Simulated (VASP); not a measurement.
# BaCuSF (P4/nmm) in VASP: single point with r2SCAN

Aim: the single point of BaCuSF with r2SCAN.

Everything below comes from runs of VASP 6.6.1. Logs are shortened: lines on timing, memory, paths and dates and some standing lists are left out, and cuts for length are marked.

## Step 1: The cell of the first run

The structure is tetragonal, space group P4/nmm (No. 129). The conventional cell has a = 4.092 Å, b = 4.092 Å, c = 9.070 Å, α = 90.00°, β = 90.00°, γ = 90.00°. Within 3.4 Å of Ba (site symmetry 4mm) lie 4 F at 2.61 Å and 4 S at 3.31 Å. Cu (site symmetry -4m2) has 4 S at 2.42 Å and 4 Cu at 2.89 Å within 3.2 Å. Within 3.4 Å of S (site symmetry 4mm) lie 4 Cu at 2.42 Å and 4 Ba at 3.31 Å. Within 3.4 Å of F (site symmetry -4m2) lie 4 Ba at 2.61 Å and 4 F at 2.89 Å.

## Step 2: Single point, r2SCAN

POSCAR reads:

```
BaCuSF
1.0
    4.0924224941      0.0000000000      0.0000000000
    0.0000000000      4.0924224941      0.0000000000
    0.0000000000      0.0000000000      9.0697139445
Ba Cu S F
2 2 2 2
Direct
    0.0000000000      0.5000000000      0.8209410391
    0.5000000000      0.0000000000      0.1790589609
    0.5000000000      0.5000000000      0.5000000000
    0.0000000000      0.0000000000      0.5000000000
    0.0000000000      0.5000000000      0.3567518934
    0.5000000000      0.0000000000      0.6432481066
    0.5000000000      0.5000000000      0.0000000000
    0.0000000000      0.0000000000      0.0000000000
```

INCAR.step1 reads:

```
SYSTEM = BaCuSF
PREC = Accurate ; ENCUT = 520
ISMEAR = 0 ; SIGMA = 0.02
LREAL = .FALSE. ; LASPH = .TRUE.
NELM = 60 ; NBANDS = 44
GGA = PE ; ALGO = Normal
EDIFF = 1E-4 ; LWAVE = .TRUE.
LCHARG = .FALSE.
```

INCAR.step2 reads:

```
SYSTEM = BaCuSF
PREC = Accurate ; ENCUT = 520
EDIFF = 1E-7 ; ISMEAR = 0
SIGMA = 0.02 ; LREAL = .FALSE.
LASPH = .TRUE. ; NELM = 60
ALGO = Normal ; ISIF = 2
LWAVE = .FALSE. ; LCHARG = .TRUE.
METAGGA = R2SCAN ; LMIXTAU = .TRUE.
LELF = .TRUE. ; LVHAR = .TRUE.
NBANDS = 44 ; ISTART = 1
```

KPOINTS reads:

```
regular mesh
0
G
  8 8 4
  0 0 0
```

Potentials or basis: VASP PAW PBE potentials, release 64 (Ba_sv, Cu, S, F).

The run is started by

```bash
cat potpaw_PBE.64/Ba_sv/POTCAR potpaw_PBE.64/Cu/POTCAR potpaw_PBE.64/S/POTCAR potpaw_PBE.64/F/POTCAR > POTCAR
cp INCAR.step1 INCAR
mpirun -np 1 vasp_std > vasp.out
cp INCAR.step2 INCAR
mpirun -np 1 vasp_std > vasp.out
```

OUTCAR:

```text
SYSTEM = BaCuSF
   PREC = Accurate
   ENCUT = 520
   EDIFF = 1E-7
   ISMEAR = 0
   LREAL = .FALSE.
   LASPH = .TRUE.
   NELM = 60
   ISIF = 2
   METAGGA = R2SCAN
   ISTART = 1

 ion  position               nearest neighbor table
   1  0.000  0.500  0.821-   7 2.61   8 2.61   8 2.61   7 2.61   6 3.31   6 3.31   6 3.31   6 3.31
                             3 3.56   4 3.56   4 3.56   3 3.56   2 4.35   2 4.35   2 4.35   2 4.35
   2  0.500  0.000  0.179-   7 2.61   8 2.61   7 2.61   8 2.61   5 3.31   5 3.31   5 3.31   5 3.31
                             4 3.56   3 3.56   4 3.56   3 3.56   1 4.35   1 4.35   1 4.35   1 4.35
   3  0.500  0.500  0.500-   5 2.42   6 2.42   6 2.42   5 2.42   2 3.56   1 3.56   1 3.56   2 3.56

   4  0.000  0.000  0.500-   5 2.42   6 2.42   5 2.42   6 2.42   1 3.56   1 3.56   2 3.56   2 3.56

   5  0.000  0.500  0.357-   3 2.42   4 2.42   4 2.42   3 2.42   2 3.31   2 3.31   2 3.31   2 3.31

   6  0.500  0.000  0.643-   3 2.42   4 2.42   3 2.42   4 2.42   1 3.31   1 3.31   1 3.31   1 3.31

   7  0.500  0.500  0.000-   1 2.61   2 2.61   2 2.61   1 2.61
   8  0.000  0.000  0.000-   1 2.61   2 2.61   1 2.61   2 2.61

  LATTYP: Found a simple tetragonal cell.
 ALAT       =     4.0924224941
 C/A-ratio  =     2.2162213109

  Lattice vectors:

 A1 = (   4.0924224941,   0.0000000000,   0.0000000000)
 A2 = (   0.0000000000,   4.0924224941,   0.0000000000)
 A3 = (   0.0000000000,   0.0000000000,   9.0697139445)

Analysis of symmetry for initial positions (statically):
=====================================================================
 Subroutine PRICEL returns:
 Original cell was already a primitive cell.

 Routine SETGRP: Setting up the symmetry group for a
 simple tetragonal supercell.

 Subroutine GETGRP returns: Found 16 space group operations
 (whereof  8 operations were pure point group operations)
 out of a pool of 16 trial point group operations.

The static configuration has the point symmetry D_2d.
 The point group associated with its full space group is D_4h.

Analysis of symmetry for dynamics (positions and initial velocities):
=====================================================================
 Subroutine PRICEL returns:
 Original cell was already a primitive cell.

 Routine SETGRP: Setting up the symmetry group for a
 simple tetragonal supercell.

 Subroutine GETGRP returns: Found 16 space group operations
 (whereof  8 operations were pure point group operations)
 out of a pool of 16 trial point group operations.

The dynamic configuration has the point symmetry D_2d.
 The point group associated with its full space group is D_4h.

 Subroutine INISYM returns: Found 16 space group operations
 (whereof  8 operations are pure point group operations),
 and found     1 'primitive' translations

----------------------------------------------------------------------------------------

                                     Primitive cell

  volume of cell :     151.8989

  direct lattice vectors                    reciprocal lattice vectors
     4.092422494  0.000000000  0.000000000     0.244354047  0.000000000  0.000000000
     0.000000000  4.092422494  0.000000000     0.000000000  0.244354047  0.000000000
     0.000000000  0.000000000  9.069713945     0.000000000  0.000000000  0.110257061

  length of vectors
     4.092422494  4.092422494  9.069713945     0.244354047  0.244354047  0.110257061

  position of ions in fractional coordinates (direct lattice)
     0.000000000  0.500000000  0.820941039
     0.500000000  0.000000000  0.179058961
     0.500000000  0.500000000  0.500000000
     0.000000000  0.000000000  0.500000000
     0.000000000  0.500000000  0.356751893
     0.500000000  0.000000000  0.643248107
     0.500000000  0.500000000  0.000000000
     0.000000000  0.000000000  0.000000000

  ion indices of the primitive-cell ions
   primitive index   ion index
                 1           1
                 2           2
                 3           3
                 4           4
                 5           5
                 6           6
                 7           7
                 8           8

----------------------------------------------------------------------------------------

 KPOINTS: regular mesh

Automatic generation of k-mesh.
 Grid dimensions read from file:
 generate k-points for:    8    8    4

 Generating k-lattice:

  Cartesian coordinates                     Fractional coordinates (reciprocal lattice)
     0.030544256  0.000000000  0.000000000     0.125000000  0.000000000  0.000000000
     0.000000000  0.030544256  0.000000000     0.000000000  0.125000000  0.000000000
     0.000000000  0.000000000  0.027564265     0.000000000  0.000000000  0.250000000

  Length of vectors
     0.030544256  0.030544256  0.027564265

  Shift w.r.t. Gamma in fractional coordinates (k-lattice)
     0.000000000  0.000000000  0.000000000

 Subroutine IBZKPT returns following result:
 ===========================================

 Found     45 irreducible k-points:

 Following reciprocal coordinates:
            Coordinates               Weight
  0.000000  0.000000  0.000000      1.000000
  0.125000  0.000000  0.000000      4.000000
  0.250000  0.000000  0.000000      4.000000
  0.375000  0.000000  0.000000      4.000000
  0.500000  0.000000  0.000000      2.000000
  0.125000  0.125000  0.000000      4.000000
[... 16 lines left out ...]
  0.375000  0.125000  0.250000     16.000000
  0.500000  0.125000  0.250000      8.000000
 [... further k-points ...]
   k-points           NKPTS =     45   k-points in BZ     NKDIM =     45   number of bands    NBANDS=     44
   number of dos      NEDOS =    301   number of ions     NIONS =      8
   total plane-waves  NPLWV =  63000
   dimension x,y,z NGX =    30 NGY =   30 NGZ =   70
   dimension x,y,z NGXF=    60 NGYF=   60 NGZF=  140
   ions per type =               2   2   2   2
   NGX,Y,Z   is equivalent  to a cutoff of  12.19, 12.19, 12.83 a.u.
   NGXF,Y,Z  is equivalent  to a cutoff of  24.37, 24.37, 25.66 a.u.
 SYSTEM =  BaCuSF
   PREC   = accura    normal or accurate (medium, high low for compatibility)
   ISTART =      1    job   : 0-new  1-cont  2-samecut
   ICHARG =      0    charge: 1-file 2-atom 10-const
   ISPIN  =      1    spin polarized calculation?
   LNONCOLLINEAR =      F non collinear calculations
   LSORBIT =      F    spin-orbit coupling
   LASPH  =      T    aspherical Exc in radial PAW
   ENCUT  =  520.0 eV  38.22 Ry    6.18 a.u.   7.61  7.61 16.86*2*pi/ulx,y,z
   NELM   =     60;   NELMIN=  2; NELMDL=  0     # of ELM steps
   EDIFF  = 0.1E-06   stopping-criterion for ELM
   LREAL  =      F    real-space projection
   EDIFFG = 0.1E-05   stopping-criterion for IOM
   NSW    =      0    number of steps for IOM
   IBRION =     -1    ionic relax: 0-MD 1-quasi-New 2-CG
   NFREE  =      0    steps in history (QN), initial steepest desc. (CG)
   ISIF   =      2    stress and relaxation
   ISYM   =      2    0-nonsym 1-usesym 2-fastsym
   POTIM  = 0.5000    time-step for ionic-motion
   TEBEG  =    0.0;   TEEND  =   0.0 temperature during run
   PSTRESS=    0.0 pullay stress
   NELECT =      68.0000    total number of electrons
   NUPDOWN=      -1.0000    fix difference up-down
   EMIN   =  10.00;   EMAX   =-10.00  energy-range for DOS
   EFERMI =   0.00;   METHOD = LEGACY
   ISMEAR =     0;   SIGMA  =   0.02  broadening in eV -4-tet -1-fermi 0-gaus
   EFERMI_NEDOS =   21; number of points for ismear=-14 and -15
   IALGO  =     38    algorithm
   IMIX   =      4    mixing-type and parameters
     AMIX     =   0.40;   BMIX     =  1.00
     AMIX_MAG =   1.60;   BMIX_MAG =  1.00
  volume/ion in A,a.u.               =      18.99       128.13
  Fermi-wavevector in a.u.,A,eV,Ry     =   1.252352  2.366601 21.339169  1.568385
  Thomas-Fermi vector in A             =   2.386256
   LORBIT       =      0    0 simple, 1 ext, 2 COOP (PROOUT), +10 PAW based schemes
   METAGGA = R2SCAN    functional components
   LHFCALC =     F    Hartree Fock is set to
   AEXX    =    0.0000 exact exchange contribution
   IVDW    =     0    specifies the selected vdW correction
   LEPSILON=     F    determine dielectric tensor
   LRPA    =     F    only Hartree local field effects (RPA)
 non-spin polarized calculation
 Gauss-broadening in eV      SIGMA  =   0.02
  energy-cutoff  :      520.00
  volume of cell :      151.90
 maximum number of plane-waves:      4113
   NGX = 15   NGY = 15   NGZ = 33

 number of electron      67.9999969 magnetization

 Free energy of the ion-electron system (eV)
  ---------------------------------------------------
  ext. energy  EPLUGINS =         0.00000000
  ---------------------------------------------------
  free energy    TOTEN  =      -114.76500942 eV

  energy without entropy =     -114.76500942  energy(sigma->0) =     -114.76500942

 E-fermi :   4.3569     XC(G=0): -10.5388

 val. band max:        4.2078233295   @ k =   0.0000   0.0000   0.0000
 cond. band min:       6.0842373601   @ k =   0.0000   0.0000   0.0000
 fundamental gap:      1.8764140306
 Fermi energy:         4.3568903870

 k-point     1 :       0.0000    0.0000    0.0000
  band No.  band energies     occupation
      1     -24.2481      2.00000
      2     -23.9827      2.00000
      3     -20.8967      2.00000
      4     -20.8070      2.00000
      5     -10.1523      2.00000
      6      -9.5463      2.00000
[... 36 lines left out ...]
     43      10.3833      0.00000
     44      10.7377      0.00000

 k-point     2 :       0.1250    0.0000    0.0000
  band No.  band energies     occupation
      1     -24.2247      2.00000
      2     -23.9776      2.00000
      3     -20.9059      2.00000
      4     -20.8256      2.00000
      5     -10.1337      2.00000
      6      -9.6000      2.00000
[... 36 lines left out ...]
     43       9.8135      0.00000
     44       9.8432      0.00000

 k-point     3 :       0.2500    0.0000    0.0000
  band No.  band energies     occupation
      1     -24.1625      2.00000
      2     -23.9699      2.00000
      3     -20.9284      2.00000
      4     -20.8715      2.00000
      5     -10.0877      2.00000
      6      -9.7185      2.00000
[... 36 lines left out ...]
     43       9.6897      0.00000
     44      10.1351      0.00000

 k-point     4 :       0.3750    0.0000    0.0000
  band No.  band energies     occupation
      1     -24.0835      2.00000
      2     -23.9772      2.00000
      3     -20.9491      2.00000
      4     -20.9212      2.00000
      5     -10.0270      2.00000
      6      -9.8427      2.00000
[... 882 lines left out ...]
     43       9.9513      0.00000
     44      10.2025      0.00000

 k-point    23 :       0.3750    0.1250    0.2500
  band No.  band energies     occupation
      1     -24.0652      2.00000
      2     -23.9664      2.00000
      3     -20.9614      2.00000
      4     -20.9365      2.00000
      5      -9.9730      2.00000
      6      -9.7792      2.00000
[... 36 lines left out ...]
     43      10.1089      0.00000
     44      10.3515      0.00000

 k-point    24 :       0.5000    0.1250    0.2500
  band No.  band energies     occupation
      1     -24.0006      2.00000
      2     -24.0006      2.00000
      3     -20.9639      2.00000
      4     -20.9639      2.00000
      5      -9.8786      2.00000
      6      -9.8786      2.00000
[... 36 lines left out ...]
     43      10.4309      0.00000
     44      10.4309      0.00000

 [... further k-points ...]

------------------------ aborting loop because EDIFF is reached ----------------------------------------

  FORCE on cell =-STRESS in cart. coord.  units (eV):
  Direction    XX          YY          ZZ          XY          YZ          ZX
  --------------------------------------------------------------------------------------
  -------------------------------------------------------------------------------------
  Total        0.7692664      0.7692664      0.8676079      0.0000000      0.0000000     -0.0000000
  in kB        8.1139590      8.1139590      9.1512324      0.0000000      0.0000000     -0.0000000
  external PRESSURE =       8.4597168 kB  Pullay stress =       0.0000000 kB

 VOLUME and BASIS-vectors are now :
 -----------------------------------------------------------------------------
  energy-cutoff  :      520.00
  volume of cell :      151.90
      direct lattice vectors                 reciprocal lattice vectors
     4.092422494  0.000000000  0.000000000     0.244354047  0.000000000  0.000000000
     0.000000000  4.092422494  0.000000000     0.000000000  0.244354047  0.000000000
     0.000000000  0.000000000  9.069713945     0.000000000  0.000000000  0.110257061

 POSITION                                       TOTAL-FORCE (eV/Angst)
 -----------------------------------------------------------------------------------
      0.00000      2.04621      7.44570         0.000000     -0.000000     -0.130092
      2.04621      0.00000      1.62401         0.000000      0.000000      0.130092
      2.04621      2.04621      4.53486        -0.000000     -0.000000     -0.000000
      0.00000      0.00000      4.53486         0.000000      0.000000     -0.000000
      0.00000      2.04621      3.23564         0.000000     -0.000000      0.024340
      2.04621      0.00000      5.83408        -0.000000     -0.000000     -0.024340
      2.04621      2.04621      0.00000         0.000000     -0.000000     -0.000000
      0.00000      0.00000      0.00000         0.000000     -0.000000     -0.000000
 -----------------------------------------------------------------------------------
    total drift:                                0.000000      0.000000      0.000000

  FREE ENERGIE OF THE ION-ELECTRON SYSTEM (eV)
  ---------------------------------------------------
  free  energy   TOTEN  =      -114.7650094247 eV

  energy  without entropy=     -114.7650094247  energy(sigma->0) =     -114.76500942
```

Run time: 13 min. Hardware: 1 thread of Intel Xeon Platinum 8559C (Emerald Rapids), shared host; peak memory 0.44 GiB.

What came out:

- Free energy: -114.7650 eV
- Pressure: 0.8 GPa
- Largest force: 0.130 eV/Å
- Band gap on the k mesh: 1.88 eV

Forces on the atoms (eV/Å):
```
Ba   0.000  0.000 -0.130
Ba   0.000  0.000  0.130
Cu   0.000  0.000  0.000
Cu   0.000  0.000  0.000
S    0.000  0.000  0.024
S    0.000  0.000 -0.024
F    0.000  0.000  0.000
F    0.000  0.000  0.000
```

Levels at points of the mesh, in eV from the valence-band top:
```
           k point  band 32  band 33  band 34  band 35  band 36  band 37
(0.00, 0.00, 0.00)    -0.48     0.00     0.00     1.88     2.29     2.71
(0.50, 0.00, 0.00)    -0.61    -0.59    -0.59     2.65     2.65     3.58
(0.50, 0.50, 0.00)    -1.57    -1.09    -1.09     3.41     3.41     4.93
(0.00, 0.00, 0.50)    -0.52    -0.01    -0.01     2.12     2.26     2.84
(0.50, 0.00, 0.50)    -0.58    -0.58    -0.58     2.83     2.83     3.49
(0.50, 0.50, 0.50)    -1.58    -1.09    -1.09     3.62     3.62     5.01
```

Caveat: the PAW data sets were made with another functional, which shifts forces and pressure a little; spin-orbit coupling is left out, which moves the levels of the heavy elements. A k mesh can miss the band edges.
